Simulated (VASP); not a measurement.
A run of VASP 6.6.1:

File INCAR:

```
GGA = PS ; PREC = Accurate
ENCUT = 200 ; EDIFF = 0.001
ALGO = Normal ; LREAL = F
LASPH = T ; ISMEAR = 1
SIGMA = 0.15 ; ISYM = 0
LWAVE = F ; LCHARG = F
IBRION = 0 ; SMASS = -2
POTIM = 1 ; NSW = 9
NELMIN = 4 ; KPAR = 2
```

KPOINTS

```
Automatic mesh
0
Gamma
  10 10 10
  0 0 0
```

The input POSCAR:

```
BiTe
1.0
    0.0000000000      3.2350000000      3.2350000000
    3.2350000000      0.0000000000      3.2350000000
    3.2350000000      3.2350000000      0.0000000000
Bi Te
1 1
Direct
    0.0023437839     -0.0023437839     -0.0023437839
    0.4961614037      0.5038385963      0.5038385963

    0.0037910704   0.0000000000   0.0000000000
   -0.0062089296   0.0000000000   0.0000000000
```

Potentials or basis: VASP PAW PBE potentials, release 64 (Bi, Te).

Run with:

```console
$ cat potpaw_PBE.64/Bi/POTCAR potpaw_PBE.64/Te/POTCAR > POTCAR
$ mpirun -np 2 vasp_std > vasp.out
```

Hardware: 2 MPI ranks on Intel(R) Xeon(R) Platinum 8488C (Sapphire Rapids) (shared host).

Estimate the wall time of this run.

Run time: 44 s on 2 MPI ranks on Intel(R) Xeon(R) Platinum 8488C (Sapphire Rapids) (shared host), peak memory 0.28 GiB a rank. Counts: scf iterations 40, k points 504, ion steps 9.
